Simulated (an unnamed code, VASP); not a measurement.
# TiNCl: VASP beside the unnamed code, part 2 of 3

One calculation is typed for both programs; each brings its own data sets and cutoff. How far apart do they land? The structure shown is the end of the VASP relaxation below.

VASP 6.6.1 and the unnamed code.

So far: Starting point; VASP: relaxation, PBEsol with D3(BJ).

## (3) the unnamed code: single point, PBEsol with D3(BJ)

Level of this step: the unnamed code beside VASP: Kohn-Sham DFT, plane waves, PBEsol with D3(BJ) (unnamed code).

The unnamed code runs on its default PAW (the set named soft_2) files.

The same cell, functional, mesh and smearing now go to the unnamed code, which takes its cutoff from its data sets.

input.yaml

```yaml
crystal:
  lattice:
    - [3.258, 0.0, 0.0]
    - [0.0, 3.937, 0.0]
    - [0.0, 0.0, 27.95298]
  atoms:
    - { symbol: Cl, position: [0.0, 0.0, 0.26830771] }
    - { symbol: Cl, position: [0.5, 0.5, 0.45254495] }
    - { symbol: Cl, position: [0.0, 0.0, 0.53669444] }
    - { symbol: Cl, position: [0.5, 0.5, 0.71965827] }
    - { symbol: Ti, position: [0.5, 0.0, 0.3325116] }
    - { symbol: Ti, position: [0.0, 0.5, 0.38834106] }
    - { symbol: Ti, position: [0.5, 0.0, 0.60100684] }
    - { symbol: Ti, position: [0.0, 0.5, 0.65504841] }
    - { symbol: "N", position: [0.5, 0.5, 0.34646896] }
    - { symbol: "N", position: [0.0, 0.0, 0.3743837] }
    - { symbol: "N", position: [0.5, 0.5, 0.61329842] }
    - { symbol: "N", position: [0.0, 0.0, 0.64269673] }
hamiltonian:
  xc: pbesol
  pseudopotentials: { kind: paw }
  dispersion: d3bj
kpoints:
  mp_grid: { grid: [5, 4, 1] }
scf:
  occupations: { method: gaussian, width: 0.05 }
  n_extra_bands: 7
efield:
  axis: 3
  dipole_correction: true
  ramp_width: 0.04
output:
  forces: true
  eigenvalues: true
  write_density: true
  write_potential: true
  elf: true
  volumetric_format: npy
```

The run is started by

```
$ dft run input.yaml --threads 4 --pin off --max-ram 9216MiB --backend cpu --events-out ev --progress --plain --runs-dir out
```

Numbers of over 12 decimals in the logs are rounded to 6 here.

Output:

```text
scf.n_extra_bands = 7 over 48 filled bands (N_el = 96.0): the run solves 55 bands
Engine: dft, x86_64-unknown-linux-gnu
Pseudopotentials: kind: paw
Pseudopotential: Cl, paw, valence charge 7, recommended cutoff 420 eV (normal), Cl.paw
Pseudopotential: Ti, paw, valence charge 12, recommended cutoff 420 eV (normal), Ti.paw
Pseudopotential: N, paw, valence charge 5, recommended cutoff 420 eV (normal), N.paw
Functional definition: PBEsol
  exchange = pbesol_x
  correlation = pbesol_c
Crystal: 12 atoms, lattice volume = 358.546 Å³
Basis set: ecut = 420 eV, 7103 PW (Γ), exchange–correlation on 48×54×384 points (8 copies of the dense FFT grid, shifted against one another)
Bands: 55, of which v1, the nominal top of the filled ones, is band 48 counted from 1 (47 counted from 0)
Symmetry: 4 space group operations
Space group: Pmm2 (ITA 25), of the structure as read, at distance tolerance 7.1e-5 Å
k-points: 9 of 20
Non-local potential: Cl, projectors of the file, l = 0: 2, l = 1: 2, l = 2: 2
Non-local potential: Ti, projectors of the file, l = 0: 3, l = 1: 2, l = 2: 3, l = 3: 1
Non-local potential: N, projectors of the file, l = 0: 2, l = 1: 2, l = 2: 1
PAW form: soft (Blöchl's): semilocal exchange-correlation on the pseudo side does not see the compensation charge
PAW frozen core: Cl, regenerated for the run's functional, and the local potential with it (the file was generated under x = pbe(κ = 0.804, μ = 0.219515), c = pbe(β = 0.066725))
PAW frozen core: Ti, regenerated for the run's functional, and the local potential with it (the file was generated under x = pbe(κ = 0.804, μ = 0.219515), c = pbe(β = 0.066725))
PAW frozen core: N, regenerated for the run's functional, and the local potential with it (the file was generated under x = pbe(κ = 0.804, μ = 0.219515), c = pbe(β = 0.066725))
PAW one-centre angular grid: Cl, 110 points (default); XC on 64 Gauss nodes
PAW one-centre angular grid: Ti, 590 points (default); XC on 64 Gauss nodes
PAW one-centre angular grid: N, 110 points (default); XC on 64 Gauss nodes
Initial density: superposition of atomic densities (neutral atoms: chi_scale 0, normalization atom), corrected by the library's trained network
Initial wavefunctions: pseudopotential atomic-orbital guess
Functional: x = pbesol(κ = 0.804, μ = 0.123457), c = pbesol(β = 0.046)
SCF iter   1: F=—  HF=-15674.794238 eV  |F-HF|=—  |Δ(HF+E_count)|=         —  Δρ=6.05e-3  dr2=1.72e-1  ethr=1.77e-3  p=-0.009 e·Å  D=-4.56e-3 V/Å  ΔV_dip=0.13 eV  dr2_dipole=2.73e-4  V_vac-E_F(+/−)=6.46/6.33 eV  ⟨swp⟩=6.4  Hψ=2142  notcnv=0
efield: sawtooth ramp at fractional position 0.9740 (placed from the atoms, in the widest stretch of the axis that holds none; the zero of the levels goes with the place), width 0.0400; the density the first Hamiltonian is built on has a dipole p = -0.009 e·Å; the dipole correction subtracts the counter field D = -4.56e-3 V/Å, which shifts the + side's vacuum level by +0.13 eV against the − side's; the planar-averaged density in the ramp window peaks in size at 1.2e-5 e/Å³
preconditioner: auto → Resta (q_TF=auto, 2.190 Å⁻¹)  ε∞=5.2  [insulator: Δε(μ)=0.433 eV  Ē_g=7.673 eV  σ=0.050 eV  W_gap=1.00  n_scr=62 (ndim 8)  ℏωp=15.7 eV  f_vac=0.470  D(μ)=0.00/eV (n_scr^D=0)  ε∞_Penn≈5.2  vacuum switching on, ρ_ref=4.3e-3 e/Å³]
SCF iter   2: F=—  HF=-15674.766706 eV  |F-HF|=—  |Δ(HF+E_count)|=   2.75e-2  Δρ=3.63e-3  dr2=5.03e-2  ethr=1.79e-4  p=-0.005 e·Å  D=-2.66e-3 V/Å  ΔV_dip=0.07 eV  dr2_dipole=2.62e-5  V_vac-E_F(+/−)=6.29/6.21 eV  ⟨swp⟩=2.0  Hψ=876  notcnv=0  defer=20
SCF iter   3: F=—  HF=-15674.759679 eV  |F-HF|=—  |Δ(HF+E_count)|=   7.03e-3  Δρ=1.74e-3  dr2=1.24e-2  ethr=5.24e-5  p=-0.004 e·Å  D=-2.21e-3 V/Å  ΔV_dip=0.06 eV  dr2_dipole=1.79e-5  V_vac-E_F(+/−)=6.26/6.20 eV  ⟨swp⟩=2.3  Hψ=775  notcnv=0  defer=20
SCF iter   4: F=—  HF=-15674.758584 eV  |F-HF|=—  |Δ(HF+E_count)|=   1.09e-3  Δρ=6.98e-4  dr2=2.66e-3  ethr=1.30e-5  p=-0.003 e·Å  D=-1.73e-3 V/Å  ΔV_dip=0.05 eV  dr2_dipole=1.16e-5  V_vac-E_F(+/−)=6.22/6.17 eV  ⟨swp⟩=2.0  Hψ=717  notcnv=0  defer=20
SCF iter   5: F=—  HF=-15674.758504 eV  |F-HF|=—  |Δ(HF+E_count)|=   8.06e-5  Δρ=3.17e-4  dr2=5.00e-4  ethr=2.77e-6  p=-0.002 e·Å  D=-1.10e-3 V/Å  ΔV_dip=0.03 eV  dr2_dipole=3.39e-7  V_vac-E_F(+/−)=6.17/6.14 eV  ⟨swp⟩=2.0  Hψ=730  notcnv=0  defer=20
SCF iter   6: F=—  HF=-15674.758484 eV  |F-HF|=—  |Δ(HF+E_count)|=   1.99e-5  Δρ=1.15e-4  dr2=9.41e-5  ethr=5.21e-7  p=-0.002 e·Å  D=-9.05e-4 V/Å  ΔV_dip=0.03 eV  dr2_dipole=3.10e-7  V_vac-E_F(+/−)=6.15/6.13 eV  ⟨swp⟩=2.0  Hψ=735  notcnv=0  defer=20
SCF iter   7: F=—  HF=-15674.758788 eV  |F-HF|=—  |Δ(HF+E_count)|=   3.04e-4  Δρ=4.50e-5  dr2=1.19e-5  ethr=9.80e-8  p=-0.002 e·Å  D=-8.13e-4 V/Å  ΔV_dip=0.02 eV  dr2_dipole=5.51e-8  V_vac-E_F(+/−)=6.14/6.12 eV  ⟨swp⟩=2.0  Hψ=726  notcnv=0  defer=20
SCF iter   8: F=—  HF=-15674.758793 eV  |F-HF|=—  |Δ(HF+E_count)|=   5.92e-6  Δρ=3.75e-5  dr2=6.83e-6  ethr=1.24e-8  p=-0.001 e·Å  D=-7.54e-4 V/Å  ΔV_dip=0.02 eV  dr2_dipole=4.52e-9  V_vac-E_F(+/−)=6.14/6.12 eV  ⟨swp⟩=2.3  Hψ=773  notcnv=0  defer=20
SCF iter   9: F=—  HF=-15674.758793 eV  |F-HF|=—  |Δ(HF+E_count)|=   2.74e-7  Δρ=1.08e-5  dr2=5.92e-7  ethr=7.11e-9  p=-0.001 e·Å  D=-7.29e-4 V/Å  ΔV_dip=0.02 eV  dr2_dipole=1.86e-9  V_vac-E_F(+/−)=6.14/6.12 eV  ⟨swp⟩=2.0  Hψ=717  notcnv=0  defer=20
SCF iter  10: F=—  HF=-15674.758793 eV  |F-HF|=—  |Δ(HF+E_count)|=   1.04e-7  Δρ=7.43e-6  dr2=2.48e-7  ethr=6.17e-10  p=-0.001 e·Å  D=-7.21e-4 V/Å  ΔV_dip=0.02 eV  dr2_dipole=2.39e-11  V_vac-E_F(+/−)=6.14/6.12 eV  ⟨swp⟩=2.7  Hψ=766  notcnv=0  defer=20
SCF iter  11: F=-15674.758793 eV  HF=-15674.758793 eV  |F-HF|=2.33e-8  |Δ(HF+E_count)|=   1.00e-8  Δρ=4.04e-6  dr2=7.75e-8  ethr=1.04e-10  p=-0.001 e·Å  D=-7.21e-4 V/Å  ΔV_dip=0.02 eV  dr2_dipole=1.78e-10  V_vac-E_F(+/−)=6.14/6.12 eV  ⟨swp⟩=15.2  Hψ=4356  notcnv=0
SCF 1 converged in 11 iterations: F = -15674.758793 eV  dr2 = 7.75e-8
  greatest PAW one-centre occupation: 0.999 electrons in one spin orbital (limit 2), on the Ti atom at site 7 (counted from 0), in its partial waves of l = 0
WARN: The output density's exchange-correlation potential varies sharply where the density is thin. Do not read a vacuum level from v_tot or v_xc, or from such a field of the output density. On a cell that repeats whose density bears no net charge and no dipole along the vacuum's axis use v_es (v_loc + v_h of the components); under efield.dipole_correction with no amplitude use v_es + v_field, which holds any externa [...]
SCF converged after 11 iterations
Free energy (F): -15674.758793 eV
Harris-Foulkes:  -15674.758793 eV  (|F-HF|=2.33e-8)
Internal energy: -15674.758793 eV  (E = F + TS)
E sigma→0 (E₀):  -15674.758793 eV
Fermi energy:    1.086460 eV
Dipole field:    D = -0.000707 V/Å  (p = -0.001402 e·Å, saw-weighted, corrected)
Work function:   Φ+ = 6.1368 eV   Φ− = 6.1170 eV
Levels:          The Fermi level and band energies are counted from a zero that moves with the ramp; work functions are not
--- Per-component energies (eV) ---
  E_band       = -1556.624269
  E_kinetic    = 2254.213750
  E_local      = -83697.223675  (includes V_loc(G=0)·N_el)
  E_nonlocal   = 321.277709
  E_hartree    = 40790.282543
  E_xc         = -1052.345117
  E_vxc        = -1280.231968  (∫ρ·V_xc dr)
  E_paw        = -7138.723211  (= ΣΔE_a)
  E_vpaw       = -735.184652  (= ΣTr[D̂ρ^β])
  E_aug_tail   = 0.001334  (compensation charges beyond the density's cutoff)
  E_efield     = 0.000000  (sawtooth field / dipole correction)
  E_vefield    = 0.000499  (∫n·V_field dr)
  E_ewald      = 32849.261282
  E_disp       = -2.487070  (pairwise vdW)
  E_core_change = 0.983661  (= ΣΔE_core)
  E_smearing   = -0.000000  (= −TS)
  E_closure    = 0.000000  (closes the sum)
  Σ components = -15674.758793   (vs F -15674.758793, Δ=0.00e0)
--- Forces (eV/Å), atoms counted from 1 ---
  atom   1  Cl     0.00000000     0.00000000    -0.12406492
  atom   2  Cl     0.00000000     0.00000000     0.04710411
  atom   3  Cl     0.00000000     0.00000000    -0.03767215
  atom   4  Cl     0.00000000     0.00000000     0.02332322
  atom   5  Ti     0.00000000     0.00000000     0.75898707
  atom   6  Ti     0.00000000     0.00000000    -0.68028068
  atom   7  Ti     0.00000000     0.00000000     0.28669379
  atom   8  Ti     0.00000000     0.00000000    -0.30981400
  atom   9  N      0.00000000     0.00000000     0.12020623
  atom  10  N      0.00000000     0.00000000    -0.09990785
  atom  11  N      0.00000000     0.00000000     0.22332886
  atom  12  N      0.00000000     0.00000000    -0.20789745
  max |Σ_I F_I| component: 6.23e-6 eV/Å
--- Band table (eV; the first three rows and the last of 9) ---
  k-point 0: bands = [... 44 lower, -0.1475, -0.0252, 0.7854, 0.8752, 1.2978, 1.4339, 2.5271, 2.5541, ... 3 higher]
  k-point 1: bands = [... 44 lower, -0.7168, -0.6774, -0.5975, -0.5689, 2.2900, 2.3770, 2.4660, 2.5423, ... 3 higher]
  k-point 2: bands = [... 44 lower, -0.9333, -0.9274, -0.7534, -0.7424, 2.2296, 2.2347, 2.2599, 2.2641, ... 3 higher]
  k-point 8: bands = [... 44 lower, -1.2935, -1.2870, -1.2322, -1.2307, 2.6251, 2.6255, 2.6547, 2.6555, ... 3 higher]
```

It took 4.9 s on 4 threads of Intel Xeon Platinum 8488C (Sapphire Rapids), shared host; peak memory 0.8 GiB; 18 s of CPU time.

In the SCF lines HF is the Harris–Foulkes energy and dr2 the Hartree energy of the density residual, in eV; the loop may stop once dr2 is under the threshold and the program's other checks hold. Hψ counts applications of the Hamiltonian.

## (4) Comparison

Known differences besides the potentials themselves: the data sets hold 96 valence electrons in the unnamed code (default PAW (the set named soft_2) files) and 64 in VASP; the cutoff is 420 eV in the unnamed code and 400 eV in VASP (PREC = Normal); the unnamed code makes its cores anew for this functional, VASP keeps those of its PBE data sets; VASP leaves aspherical gradient terms in its spheres out (LASPH is not set), the unnamed code keeps them. Total energies have different zeros and are not compared.

Both answers:

```
              quantity  unnamed  VASP  difference
gap on the k mesh (eV)   0.423  0.317      +0.106
```

Forces on 7 of the 12 atoms, those with the largest forces and the largest differences (eV/Å; atoms numbered as in POSCAR):

```
atom       unnamed x, y, z          VASP x, y, z
 Cl1  0.000, 0.000, -0.124  0.000, 0.000, -0.098
 Ti5   0.000, 0.000, 0.759   0.000, 0.000, 0.442
 Ti6  0.000, 0.000, -0.680  0.000, 0.000, -0.367
 Ti7   0.000, 0.000, 0.287  0.000, 0.000, -0.021
 Ti8  0.000, 0.000, -0.310  0.000, 0.000, -0.001
 N11   0.000, 0.000, 0.223   0.000, 0.000, 0.008
 N12  0.000, 0.000, -0.208   0.000, 0.000, 0.012
```

The forces differ by 126 meV/Å r.m.s., which is 126.0 % of the r.m.s. force of 0.10 eV/Å (both taken over all components, held atoms included). A gap on the mesh is an upper bound, since the band edges may lie between its points. VASP's last cycles still show a density residual of 4e-03, so its state may not be settled.

## (5) Further runs

Further runs change the set-up of one program: the unnamed code's method, potentials or start, or VASP's data sets, cutoff or form of LDA. The table gives the unnamed code less VASP for each quantity, since a change that brings one quantity closer may part another.

```
                                        run  r.m.s. force difference (meV/Å)  gap on the k mesh (eV)
                                   as above                              126                    0.11
                       cores kept as stored                              124                    0.10
   unnamed's larger PAW set (cutoff 910 eV)                              125                    0.10
norm-conserving potentials (cutoff 1143 eV)                              124                    0.13
```

Wall times of the further runs, in the table's order: the unnamed code 6.6 s, the unnamed code 36 s and the unnamed code 37 s, on 4 threads of Intel Xeon Platinum 8488C (Sapphire Rapids), shared host.

## (6) VASP: band structure, PBEsol with D3(BJ)

Levels along a path test the potential and the projectors away from the mesh points.

INCAR

```
SYSTEM = TiNCl
PREC = Normal
ENCUT = 400
EDIFF = 1E-06
NELM = 120
ISMEAR = 0
SIGMA = 0.05
LREAL = .FALSE.
ALGO = Fast
GGA = PS
IVDW = 12
NBANDS = 60
LORBIT = 11
LWAVE = .TRUE.
LCHARG = .TRUE.
IDIPOL = 3
LDIPOL = .TRUE.
DIPOL = 0.5 0.5 0.494
LVHAR = .TRUE.
LVACPOTAV = .TRUE.
LELF = .TRUE.
NEDOS = 1500
```

POSCAR

```
TiNCl
1.0
    3.2580000000      0.0000000000      0.0000000000
    0.0000000000      3.9370000000      0.0000000000
    0.0000000000      0.0000000000     27.9529800000
Cl Ti N
4 4 4
Direct
    0.0000000000      0.0000000000      0.2683077100
    0.5000000000      0.5000000000      0.4525449500
    0.0000000000      0.0000000000      0.5366944449
    0.5000000000      0.5000000000      0.7196582711
    0.5000000000      0.0000000000      0.3325116000
    0.0000000000      0.5000000000      0.3883410600
    0.5000000000      0.0000000000      0.6010068385
    0.0000000000      0.5000000000      0.6550484137
    0.5000000000      0.5000000000      0.3464689600
    0.0000000000      0.0000000000      0.3743837000
    0.5000000000      0.5000000000      0.6132984227
    0.0000000000      0.0000000000      0.6426967255
```

KPOINTS

```
Automatic mesh
0
Gamma
5 4 1
0 0 0
```

KPOINTS_OPT

```
Line mode
14
Line-mode
Reciprocal
  0.00000000   0.00000000   0.00000000 GAMMA
  0.50000000   0.00000000   0.00000000 X

  0.50000000   0.00000000   0.00000000 X
  0.50000000   0.50000000   0.00000000 S

  0.50000000   0.50000000   0.00000000 S
  0.00000000   0.50000000   0.00000000 Y

  0.00000000   0.50000000   0.00000000 Y
  0.00000000   0.00000000   0.00000000 GAMMA

  0.00000000   0.00000000   0.00000000 GAMMA
  0.50000000   0.50000000   0.00000000 S
```

PAW data sets: Cl, Ti and N (PBE family, release 64).

The run is started by

```
$ mpirun -np 2 vasp_std
```

Output:

```text
[banner, memory and clock lines left out]
running    2 mpi-ranks, on    1 nodes
[...]
[... a notice as in an earlier step ...]

 LDA part: xc-table for (Slater+PW92), standard interpolation
 POSCAR, INCAR and KPOINTS ok, starting setup
[...]
entering main loop
       N       E                     dE             d eps       ncg     rms          rms(c)
DAV:   1     0.567475769711E+03    0.56748E+03   -0.20020E+04  1080   0.726E+02
DAV:   2     0.151241548277E+02   -0.55235E+03   -0.49092E+03  1200   0.197E+02
DAV:   3    -0.116305994404E+03   -0.13143E+03   -0.12712E+03  1252   0.111E+02
DAV:   4    -0.121487862521E+03   -0.51819E+01   -0.51613E+01  1268   0.264E+01
[...]
RMM:  26    -0.940946131854E+02   -0.32067E-05   -0.40277E-08   550   0.631E-04    0.484E-04
RMM:  27    -0.940946154727E+02   -0.22873E-05   -0.45210E-08   592   0.662E-04    0.228E-04
RMM:  28    -0.940946162159E+02   -0.74324E-06   -0.24329E-08   519   0.558E-04
|                                                                             |
[...]
|                                                                             |

   1 F= -.96581280E+02 E0= -.96581280E+02  d E =-.136287E-06
 Start KPOINTS_OPT (optional k-point list driver)
k-point batch [1-9\70]
       N       E                     dE             ncg
DAV:   1     0.700710858775E+03   -0.25939E+04     1080
DAV:   2    -0.346740613715E+04   -0.41681E+04     1216
DAV:   3    -0.428824553689E+04   -0.82084E+03     1260
DAV:   4    -0.432260189777E+04   -0.34356E+02     1156
[...]
DAV:   8    -0.432334292978E+04   -0.38871E-04     1160
DAV:   9    -0.432334293165E+04   -0.18628E-05      932
DAV:  10    -0.432334293180E+04   -0.15511E-06      708
[...]
k-point batch [64-70\70]
       N       E                     dE             ncg
DAV:   1     0.192787496589E+04   -0.12784E+05      840
DAV:   2    -0.126078099966E+04   -0.31887E+04      944
DAV:   3    -0.188735775998E+04   -0.62658E+03      984
DAV:   4    -0.191191959713E+04   -0.24562E+02      912
DAV:   5    -0.191236812003E+04   -0.44852E+00     1040
DAV:   6    -0.191238069593E+04   -0.12576E-01      944
DAV:   7    -0.191238115734E+04   -0.46140E-03     1048
DAV:   8    -0.191238117625E+04   -0.18913E-04      952
DAV:   9    -0.191238117694E+04   -0.69371E-06      680
 writing wavefunctions
```

Hardware: 2 MPI ranks of AMD EPYC 7R43 (Zen 3), shared host.

From OUTCAR (step 6):

```text
 Edisp (eV)   -2.48666

  Total      -5.29028    -3.61626    -2.35013     0.00000     0.00000     0.00000
  in kB     -23.63984   -16.15944   -10.50168     0.00000     0.00000     0.00000
  external pressure =      -16.77 kB  Pullay stress =        0.00 kB

 POSITION                                       TOTAL-FORCE (eV/Angst)
 -----------------------------------------------------------------------------------
      0.00000      0.00000      7.50000         0.000000      0.000000     -0.096719
      1.62900      1.96850     12.64998         0.000000      0.000000      0.025616
      0.00000      0.00000     15.00221         0.000000      0.000000     -0.013241
      1.62900      1.96850     20.11659         0.000000      0.000000     -0.003645
      1.62900      0.00000      9.29469         0.000000      0.000000      0.443908
      0.00000      1.96850     10.85529         0.000000      0.000000     -0.365047
      1.62900      0.00000     16.79993         0.000000      0.000000     -0.019185
      0.00000      1.96850     18.31056         0.000000      0.000000      0.001836
      1.62900      1.96850      9.68484         0.000000      0.000000     -0.088326
      0.00000      0.00000     10.46514         0.000000      0.000000      0.095196
      1.62900      1.96850     17.14352         0.000000      0.000000      0.008491
      0.00000      0.00000     17.96529         0.000000      0.000000      0.011118
 -----------------------------------------------------------------------------------
    total drift:                                0.000000      0.000000     -0.013898

  FREE ENERGIE OF THE ION-ELECTRON SYSTEM (eV)
  ---------------------------------------------------
  free  energy   TOTEN  =       -96.5812798901 eV

  energy  without entropy=      -96.5812797538  energy(sigma->0) =      -96.58127982

[... 1 part as in an earlier step ...]

[... 2 further parts left out ...]
[key lines of the parts left out:]
E-fermi :  -1.5404
```

(Part 2 of 3 ends here.)

[Lines on the potential files, build, host, timing and source positions are cut from VASP's logs without a mark.]

[Logs are printed without paths, hosts, clocks, repeated set-up lines and the standing remarks that a program may print on its own settings, such as how far it seeks lower states.]

[Hosts, paths, dates, database ids (printed as entryN), source tags and the programs' standing remarks are cut or masked in the printed files.]
